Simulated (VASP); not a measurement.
# LiNO3 (R-3m) in VASP: a series of runs

The runs below take LiNO3 through single point, with PBE.

All numbers are computed with VASP 6.6.1; they aren't measurements. Logs are shortened: lines on timing, memory, paths and dates and some standing lists are left out, and cuts for length are marked.

## Step 1: The structure

It takes space group R-3m (No. 166, trigonal). Conventional cell: a = 4.123 Å, b = 4.123 Å, c = 10.068 Å, α = 90.00°, β = 90.00°, γ = 120.00°. Around Li (site symmetry -3m) lie 6 O at 2.06 Å. N (site symmetry -3m) has 6 O at 2.06 Å as nearest neighbours. Around O (site symmetry 2/m) lie 2 Li at 2.06 Å and 4 O at 2.06 Å and 2 N at 2.06 Å.

The cell comes from a database or a generator and needn't be the stable form of this composition.

## Step 2: Single point, PBE

File INCAR:

```
ALGO     = Normal         # electronic algorithm
EDIFF    = 1E-6           # SCF threshold, eV
ENCUT    = 520            # plane-wave cutoff, eV
GGA      = PE             # functional
ISIF     = 2              # what is computed and relaxed
ISMEAR   = -1             # smearing method
LASPH    = True           # aspherical terms in the spheres
LCHARG   = False          # write CHGCAR
LREAL    = False          # projectors in reciprocal space
LWAVE    = False          # write WAVECAR
NBANDS   = 21             # bands
NELM     = 100            # most SCF steps
PREC     = Accurate       # precision mode
SIGMA    = 0.05           # smearing width, eV
```

File KPOINTS:

```
k-points
0
Gamma
  5 5 5
```

File POSCAR:

```
LiNO3
1.0
    2.0613220000      1.1901050000      3.3561270000
   -2.0613220000      1.1901050000      3.3561270000
    0.0000000000     -2.3802090000      3.3561270000
Li N O
1 1 3
Direct
    0.0000000000      0.0000000000      0.0000000000
    0.5000000000      0.5000000000      0.5000000000
    0.0000000000      0.0000000000      0.5000000000
    0.5000000000      0.0000000000      0.0000000000
    0.0000000000      0.5000000000      0.0000000000
```

Potentials or basis: VASP PAW PBE potentials, release 64 (Li_sv, N, O).

On the command line:

```bash
cat potpaw_PBE.64/Li_sv/POTCAR potpaw_PBE.64/N/POTCAR potpaw_PBE.64/O/POTCAR > POTCAR
mpirun -np 1 vasp_std > vasp.out
```

OUTCAR:

```text
EDIFF = 1E-6
   ENCUT = 520
   GGA = PE
   ISIF = 2
   ISMEAR = -1
   LASPH = True
   LREAL = False
   NELM = 100
   PREC = Accurate

 ion  position               nearest neighbor table
   1  0.000  0.000  0.000-   3 2.06   3 2.06   5 2.06   4 2.06   5 2.06   4 2.06
   2  0.500  0.500  0.500-
   3  0.000  0.000  0.500-   1 2.06   1 2.06
   4  0.500  0.000  0.000-   1 2.06   1 2.06
   5  0.000  0.500  0.000-   1 2.06   1 2.06

  LATTYP: Found a trigonal (rhomboedric) cell.
 ALAT       =     4.1144849907
 COS(alpha) =     0.4980150374

  Lattice vectors:

 A1 = (   2.0613220000,   1.1901050000,   3.3561270000)
 A2 = (  -2.0613220000,   1.1901050000,   3.3561270000)
 A3 = (   0.0000000000,  -2.3802090000,   3.3561270000)

Analysis of symmetry for initial positions (statically):
=====================================================================
 Subroutine PRICEL returns:
 Original cell was already a primitive cell.

 Routine SETGRP: Setting up the symmetry group for a
 trigonal (rhombohedral) supercell.

 Subroutine GETGRP returns: Found 12 space group operations
 (whereof 12 operations were pure point group operations)
 out of a pool of 12 trial point group operations.

The static configuration has the point symmetry D_3d.

Analysis of symmetry for dynamics (positions and initial velocities):
=====================================================================
 Subroutine PRICEL returns:
 Original cell was already a primitive cell.

 Routine SETGRP: Setting up the symmetry group for a
 trigonal (rhombohedral) supercell.

 Subroutine GETGRP returns: Found 12 space group operations
 (whereof 12 operations were pure point group operations)
 out of a pool of 12 trial point group operations.

The dynamic configuration has the point symmetry D_3d.

 Subroutine INISYM returns: Found 12 space group operations
 (whereof 12 operations are pure point group operations),
 and found     1 'primitive' translations

----------------------------------------------------------------------------------------

                                     Primitive cell

  volume of cell :      49.3993

  direct lattice vectors                    reciprocal lattice vectors
     2.061322000  1.190105000  3.356127000     0.242562783  0.140043705  0.099320820
    -2.061322000  1.190105000  3.356127000    -0.242562783  0.140043705  0.099320820
[... 85 lines left out ...]
   EDIFF  = 0.1E-05   stopping-criterion for ELM
   LREAL  =      F    real-space projection
   EDIFFG = 0.1E-04   stopping-criterion for IOM
   NSW    =      0    number of steps for IOM
   IBRION =     -1    ionic relax: 0-MD 1-quasi-New 2-CG
   NFREE  =      0    steps in history (QN), initial steepest desc. (CG)
   ISIF   =      2    stress and relaxation
   ISYM   =      2    0-nonsym 1-usesym 2-fastsym
   POTIM  = 0.5000    time-step for ionic-motion
   TEBEG  =    0.0;   TEEND  =   0.0 temperature during run
   PSTRESS=    0.0 pullay stress
   NELECT =      26.0000    total number of electrons
   NUPDOWN=      -1.0000    fix difference up-down
   EMIN   =  10.00;   EMAX   =-10.00  energy-range for DOS
   EFERMI =   0.00;   METHOD = LEGACY
   ISMEAR =    -1;   SIGMA  =   0.05  broadening in eV -4-tet -1-fermi 0-gaus
   EFERMI_NEDOS =   21; number of points for ismear=-14 and -15
   IALGO  =     38    algorithm
   IMIX   =      4    mixing-type and parameters
     AMIX     =   0.40;   BMIX     =  1.00
     AMIX_MAG =   1.60;   BMIX_MAG =  1.00
  volume/ion in A,a.u.               =       9.88        66.67
  Fermi-wavevector in a.u.,A,eV,Ry     =   1.321780  2.497801 23.770759  1.747102
  Thomas-Fermi vector in A             =   2.451509
   LORBIT       =      0    0 simple, 1 ext, 2 COOP (PROOUT), +10 PAW based schemes
   GGA     = PE    functional components
   LHFCALC =     F    Hartree Fock is set to
   AEXX    =    0.0000 exact exchange contribution
   IVDW    =     0    specifies the selected vdW correction
   LEPSILON=     F    determine dielectric tensor
   LRPA    =     F    only Hartree local field effects (RPA)
 non-spin polarized calculation
  energy-cutoff  :      520.00
  volume of cell :       49.40
 maximum number of plane-waves:      1363
   NGX = 15   NGY = 15   NGZ = 15

 number of electron      25.9999988 magnetization

 Free energy of the ion-electron system (eV)
  ---------------------------------------------------
  ext. energy  EPLUGINS =         0.00000000
  ---------------------------------------------------
  free energy    TOTEN  =       -18.87907720 eV

  energy without entropy =      -18.82458276  energy(sigma->0) =      -18.85182998

 E-fermi :   0.9750     XC(G=0):  -9.9441

 val. band max:        0.9494507151   @ k =   0.4000   0.2000   0.2000
 cond. band min:       0.9790939736   @ k =   0.2000  -0.0000   0.0000
 fundamental gap:      0.0296432586
 Fermi energy:         0.9750461741

 k-point     1 :       0.0000    0.0000    0.0000
  band No.  band energies     occupation
      1     -42.4110      2.00000
      2     -19.5202      2.00000
      3     -15.0551      2.00000
      4     -15.0551      2.00000
      5     -10.6600      2.00000
      6      -6.2777      2.00000
[... 445 lines left out ...]
     20      12.9905      0.00000
     21      15.3216      0.00000

------------------------ aborting loop because EDIFF is reached ----------------------------------------

  FORCE on cell =-STRESS in cart. coord.  units (eV):
  Direction    XX          YY          ZZ          XY          YZ          ZX
  --------------------------------------------------------------------------------------
  -------------------------------------------------------------------------------------
  Total       -1.6403528     -1.6403524      0.1114653      0.0000000      0.0000000      0.0000000
  in kB      -53.2019083    -53.2018953      3.6151767      0.0000000      0.0000004      0.0000000
  external PRESSURE =     -34.2628756 kB  Pullay stress =       0.0000000 kB

 VOLUME and BASIS-vectors are now :
 -----------------------------------------------------------------------------
  energy-cutoff  :      520.00
  volume of cell :       49.40
      direct lattice vectors                 reciprocal lattice vectors
     2.061322000  1.190105000  3.356127000     0.242562783  0.140043705  0.099320820
    -2.061322000  1.190105000  3.356127000    -0.242562783  0.140043705  0.099320820
     0.000000000 -2.380209000  3.356127000     0.000000000 -0.280087410  0.099320862

 POSITION                                       TOTAL-FORCE (eV/Angst)
 -----------------------------------------------------------------------------------
      0.00000      0.00000      0.00000         0.000000     -0.000000     -0.000000
      0.00000      0.00000      5.03419         0.000000     -0.000000     -0.000000
      0.00000     -1.19010      1.67806        -0.000000      0.000000      0.000000
      1.03066      0.59505      1.67806         0.000000      0.000000      0.000000
     -1.03066      0.59505      1.67806        -0.000000     -0.000000     -0.000000
 -----------------------------------------------------------------------------------
    total drift:                               -0.000000      0.000000     -0.000000

  FREE ENERGIE OF THE ION-ELECTRON SYSTEM (eV)
  ---------------------------------------------------
  free  energy   TOTEN  =       -18.8790772019 eV

  energy  without entropy=      -18.8245827637  energy(sigma->0) =      -18.85182998
```

OSZICAR:

```text
N       E                     dE             d eps       ncg     rms          rms(c)
DAV:   1     0.127911335735E+03    0.12791E+03   -0.13557E+04   798   0.121E+03
DAV:   2    -0.121496681079E+02   -0.14006E+03   -0.13440E+03  1051   0.263E+02
DAV:   3    -0.200085527369E+02   -0.78589E+01   -0.77053E+01   957   0.588E+01
DAV:   4    -0.203676415851E+02   -0.35909E+00   -0.35836E+00  1155   0.111E+01
[... 11 lines left out ...]
DAV:  16    -0.188784761597E+02    0.36566E-02   -0.71731E-03   838   0.487E-01    0.853E-02
DAV:  17    -0.188790696933E+02   -0.59353E-03   -0.31637E-04   818   0.171E-01    0.708E-02
DAV:  18    -0.188790822500E+02   -0.12557E-04   -0.43296E-05   868   0.547E-02    0.340E-02
DAV:  19    -0.188790769884E+02    0.52615E-05   -0.14953E-05   978   0.239E-02    0.873E-03
DAV:  20    -0.188790772019E+02   -0.21348E-06   -0.43601E-07   554   0.674E-03
   1 F= -.18879077E+02 E0= -.18851830E+02  d E =-.544944E-01
```

stdout:

```text
POSCAR found type information on POSCAR LiN O
 POSCAR found :  3 types and       5 ions
 scaLAPACK will be used
 LDA part: xc-table for (Slater+PW92), standard interpolation
 POSCAR, INCAR and KPOINTS ok, starting setup
 FFT: planning ... GRIDC
 FFT: planning ... GRID_SOFT
 FFT: planning ... GRID
 WAVECAR not read
 entering main loop
```

Wall time 17 s (1 thread of Intel Xeon Platinum 8559C (Emerald Rapids), shared host); peak memory 0.16 GiB.

Results:

```
Free energy            : -18.8791 eV
Band gap on the k mesh : none (metal or under the smearing width)
```

Caveat: the k mesh is coarse (spacing up to 0.37 Å⁻¹), so the values aren't converged; the cutoff is under 1.25 times the usual one of these potentials, so pressure, stress and relaxed cells hold a basis-set (Pulay) error.

## Step 3: Single point, PBE

File INCAR:

```
PREC = Accurate
ENCUT = 520
EDIFF = 1E-6
ISMEAR = -1
SIGMA = 0.05
LREAL = F
LASPH = T
NELM = 60
ALGO = Fast
ISIF = 2
LWAVE = F
LCHARG = T
GGA = PE
LELF = T
LVHAR = T
NBANDS = 21
```

File KPOINTS:

```
regular mesh
0
Gamma
  5 5 5
```

POSCAR is that of step 2.

Potentials or basis: VASP PAW PBE potentials, release 64 (Li_sv, N, O).

On the command line:

```bash
cat potpaw_PBE.64/Li_sv/POTCAR potpaw_PBE.64/N/POTCAR potpaw_PBE.64/O/POTCAR > POTCAR
mpirun -np 1 vasp_std > vasp.out
```

Run time: 17 s. Hardware: 1 thread of Intel Xeon Platinum 8559C (Emerald Rapids), shared host; peak memory 0.17 GiB.

Results (log left out):

```yaml
Free_energy: -18.8791 eV
Band_gap_on_the_k_mesh: none (metal or under the smearing width)
```

Levels at points of the mesh, in eV from the Fermi level:
```csv
k point,band 11,band 12,band 13,band 14,band 15,band 16
"(0.00, 0.00, 0.00)",-1.50,0.04,0.65,1.16,1.16,3.61
```

Caveat: the k mesh is coarse (spacing up to 0.37 Å⁻¹), so the values aren't converged; the cutoff is under 1.25 times the usual one of these potentials, so pressure, stress and relaxed cells hold a basis-set (Pulay) error.
